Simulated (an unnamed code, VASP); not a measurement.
## Cross-check of RbCl between VASP and the unnamed code

Aim: how closely do two programs agree when they are given the same cell, functional and k mesh? The cell is taken from a series of runs on this material, whose earlier steps may have relaxed, scaled, displaced or heated it; both programs get it as it stands.

Method: plane waves, with VASP 6.6.1 beside it; HSE06, spin-orbit coupling, in the unnamed code.

## 1. Set-up

Symmetry: Fm-3m, No. 225, cubic system. The conventional cell has a = 6.548 Å, b = 6.548 Å, c = 6.548 Å, α = 90.00°, β = 90.00°, γ = 90.00°. Rb has 6 Cl at 3.27 Å nearest. Nearest to Cl lie 6 Rb at 3.27 Å. Farther neighbours and most contacts between anions are not listed.

## 2. VASP: single point, HSE06, spin-orbit coupling

A single point takes one fixed geometry, so differences don't come from the geometry; what else differs is listed under the comparison.

Lines of VASP's logs that name or quote its potential files are left out.

The run reads the wave functions of an earlier VASP run, which isn't shown here.

INCAR reads:

```
SYSTEM = RbCl
PREC = Accurate
ENCUT = 400
EDIFF = 1E-06
NELM = 100
ISMEAR = 0
SIGMA = 0.02
LREAL = .FALSE.
ALGO = Normal
LHFCALC = .TRUE.
AEXX = 0.25
GGA = PE
HFSCREEN = 0.208
LASPH = .TRUE.
LNONCOLLINEAR = .TRUE.
MAGMOM = 0 0 0 0 0 0
NBANDS = 28
GGA_COMPAT = .FALSE.
LSORBIT = .TRUE.
PRECFOCK = Fast
LORBIT = 11
LWAVE = .FALSE.
LCHARG = .FALSE.
KPAR = 8
ISIF = 2
```

POSCAR reads:

```
RbCl
1.0
    0.0000000000      3.2740000000      3.2740000000
    3.2740000000      0.0000000000      3.2740000000
    3.2740000000      3.2740000000      0.0000000000
Rb Cl
1 1
Direct
    0.0000000000      0.0000000000      0.0000000000
    0.5000000000      0.5000000000      0.5000000000
```

KPOINTS reads:

```
Automatic mesh
0
Gamma
4 4 4
0 0 0
```

The projector-augmented-wave data sets are Rb_sv and Cl (PBE family, release 64).

Started as:

```console
mpirun -np 8 vasp_ncl
```

Numbers of over 12 decimals in the logs are rounded to 6 here.

The log of the run:

```text
[banner, memory and clock lines left out]
running    8 mpi-ranks, on    1 nodes
 distrk:  each k-point on    1 cores,    8 groups
 distr:  one band on    1 cores,    1 groups

 POSCAR found type information on POSCAR RbCl
 POSCAR found :  2 types and       2 ions
|                                                                             |
|           W    W    AA    RRRRR   N    N  II  N    N   GGGG   !!!           |
|           W    W   A  A   R    R  NN   N  II  NN   N  G    G  !!!           |
|           W    W  A    A  R    R  N N  N  II  N N  N  G       !!!           |
|           W WW W  AAAAAA  RRRRR   N  N N  II  N  N N  G  GGG   !            |
|           WW  WW  A    A  R   R   N   NN  II  N   NN  G    G                |
|           W    W  A    A  R    R  N    N  II  N    N   GGGG   !!!           |
|                                                                             |
|     For optimal performance we recommend to set                             |
|       NCORE = 2 up to number-of-cores-per-socket                            |
|     NCORE specifies how many cores store one orbital (NPAR=cpu/NCORE).      |
|     This setting can greatly improve the performance of VASP for DFT.       |
|     The default, NCORE=1 might be grossly inefficient on modern             |
|     multi-core architectures or massively parallel machines. Do your        |
|     Unfortunately you need to use the default for GW and RPA                |
|     calculations (for HF NCORE is supported but not extensively tested      |
|     yet).                                                                   |
|                                                                             |

 LDA part: xc-table for (Slater+PW92), standard interpolation
 found WAVECAR, reading the header
 POSCAR, INCAR and KPOINTS ok, starting setup
 FFT: planning ... GRIDC
 FFT: planning ... GRID_SOFT
 FFT: planning ... GRID
 reading WAVECAR
 the WAVECAR file was read successfully
 initial charge from wavefunction
 entering main loop
       N       E                     dE             d eps       ncg     rms          rms(c)
DAV:   1    -0.775787890006E+01   -0.77579E+01   -0.13331E-01   452   0.342E+00    0.984E-01
DAV:   2    -0.775980497620E+01   -0.19261E-02   -0.10015E-02   656   0.533E-01    0.607E-01
DAV:   3    -0.775978315075E+01    0.21825E-04   -0.35151E-04   636   0.117E-01    0.371E-01
DAV:   4    -0.775979414777E+01   -0.10997E-04   -0.84607E-05   604   0.664E-02    0.227E-01
DAV:   5    -0.775980428427E+01   -0.10137E-04   -0.19120E-05   628   0.360E-02    0.139E-01
DAV:   6    -0.775980887887E+01   -0.45946E-05   -0.58951E-06   580   0.226E-02    0.849E-02
DAV:   7    -0.775981089453E+01   -0.20157E-05   -0.23337E-06   512   0.144E-02    0.522E-02
DAV:   8    -0.775981175461E+01   -0.86008E-06   -0.89942E-07   384   0.940E-03
   1 F= -.77598118E+01 E0= -.77598118E+01  d E =-.534511E-37  mag=    -0.0000     0.0000     0.0000
```

Parts of OUTCAR (step 2):

```text
ion  position               nearest neighbor table
   1  0.000  0.000  0.000-   2 3.27   2 3.27   2 3.27   2 3.27   2 3.27   2 3.27
   2  0.500  0.500  0.500-   1 3.27   1 3.27   1 3.27   1 3.27   1 3.27   1 3.27

  LATTYP: Found a face centered cubic cell.
 ALAT       =     6.5480000000

 Subroutine GETGRP returns: Found 48 space group operations
 (whereof 48 operations were pure point group operations)

The static configuration has the point symmetry O_h .

 Found      8 irreducible k-points:

   k-points           NKPTS =      8   k-points in BZ     NKDIM =     64   number of bands    NBANDS=     28

   dimension x,y,z NGX =    30 NGY =   30 NGZ =   30
   dimension x,y,z NGXF=    60 NGYF=   60 NGZF=   60

   ENCUT  =  400.0 eV  29.40 Ry    5.42 a.u.   7.55  7.55  7.55*2*pi/ulx,y,z

   NELECT =      16.0000    total number of electrons

 k-points in reciprocal lattice and weights: Automatic mesh
   0.00000000  0.00000000  0.00000000       0.016
   0.25000000  0.00000000  0.00000000       0.125
   0.50000000  0.00000000  0.00000000       0.062
   0.25000000  0.25000000  0.00000000       0.094
   0.50000000  0.25000000  0.00000000       0.375
  -0.25000000  0.25000000  0.00000000       0.188
   0.50000000  0.50000000  0.00000000       0.047
  -0.25000000  0.50000000  0.25000000       0.094

  exchange ACFDT corr.  =         0.00000000  see jH, gK, PRB 81, 115126

 average (electrostatic) potential at core
       1 -33.7458       2 -90.4030

 E-fermi :  -2.5842

 k-point     1 :       0.0000    0.0000    0.0000
  band No.  band energies     occupation
    ...
     12      -2.9052      1.00000
     13      -2.7607      1.00000
     14      -2.7607      1.00000
     15      -2.7607      1.00000
     16      -2.7607      1.00000
     17       3.5364      0.00000
     18       3.5364      0.00000
     19       6.6049      0.00000
     20       6.6049      0.00000
     21       6.6049      0.00000
    ...

 k-point     2 :       0.2500    0.0000    0.0000
  band No.  band energies     occupation
    ...
     12      -3.3191      1.00000
     13      -3.0293      1.00000
     14      -3.0293      1.00000
     15      -2.9546      1.00000
     16      -2.9546      1.00000
     17       4.8366      0.00000
     18       4.8366      0.00000
     19       6.3390      0.00000
     20       6.3390      0.00000
     21       7.4143      0.00000
    ...

 k-point     3 :       0.5000    0.0000    0.0000
  band No.  band energies     occupation
    ...
     12      -3.7246      1.00000
     13      -3.2093      1.00000
     14      -3.2093      1.00000
     15      -3.1360      1.00000
     16      -3.1360      1.00000
     17       6.2830      0.00000
     18       6.2830      0.00000
     19       6.6169      0.00000
     20       6.6169      0.00000
     21       8.9593      0.00000
    ...

  Total        0.3815495      0.3815495      0.3815495      0.0000000      0.0000000      0.0000000
  in kB        8.7095444      8.7095444      8.7095444      0.0000000      0.0000000      0.0000000
  external PRESSURE =       8.7095444 kB  Pullay stress =       0.0000000 kB

  energy-cutoff  :      400.00
  volume of cell :       70.19
      direct lattice vectors                 reciprocal lattice vectors
     0.000000000  3.274000000  3.274000000    -0.152718387  0.152718387  0.152718387
     3.274000000  0.000000000  3.274000000     0.152718387 -0.152718387  0.152718387
     3.274000000  3.274000000  0.000000000     0.152718387  0.152718387 -0.152718387

 POSITION                                       TOTAL-FORCE (eV/Angst)
 -----------------------------------------------------------------------------------
      0.00000      0.00000      0.00000         0.000000      0.000000      0.000000
      3.27400      3.27400      3.27400        -0.000000     -0.000000     -0.000000
 -----------------------------------------------------------------------------------
    total drift:                               -0.000000     -0.000000     -0.000000

  FREE ENERGIE OF THE ION-ELECTRON SYSTEM (eV)
  ---------------------------------------------------
  free  energy   TOTEN  =        -7.7598117546 eV

  energy  without entropy=       -7.7598117546  energy(sigma->0) =       -7.75981175

 Spin-Orbit-Coupling matrix elements
 Ion:    1  E_soc:     -0.0504222
 Ion:    2  E_soc:     -0.0028967

 total charge
# of ion       s       p       d       tot
------------------------------------------
    1        1.942   5.419   0.019   7.380
    2        1.583   3.585   0.000   5.168
--------------------------------------------------
tot          3.524   9.004   0.019  12.547

 magnetization (x)
# of ion       s       p       d       tot
------------------------------------------
    1        0.000  -0.000   0.000   0.000
    2        0.000  -0.000   0.000   0.000
--------------------------------------------------
tot          0.000  -0.000   0.000   0.000

 magnetization (y)
# of ion       s       p       d       tot
------------------------------------------
    1        0.000   0.000   0.000   0.000
    2        0.000   0.000   0.000   0.000
--------------------------------------------------
tot          0.000   0.000   0.000   0.000

 magnetization (z)
# of ion       s       p       d       tot
------------------------------------------
    1        0.000   0.000   0.000   0.000
    2       -0.000  -0.000   0.000  -0.000
--------------------------------------------------
tot          0.000   0.000   0.000   0.000

[... 3 further parts left out ...]
```

The run ends at a pressure of 0.87 GPa.

(Part 1 of 2 ends here.)

[Lines on the potential files, build, host, timing and source positions are cut from VASP's logs without a mark.]

[Logs are printed without paths, hosts, clocks, repeated set-up lines and the standing remarks that a program may print on its own settings, such as how far it seeks lower states.]

[Hosts, paths, dates, database ids (printed as entryN), source tags and the programs' standing remarks are cut or masked in the printed files.]

[VASP runs that did not converge can be left out without a line of their own.]
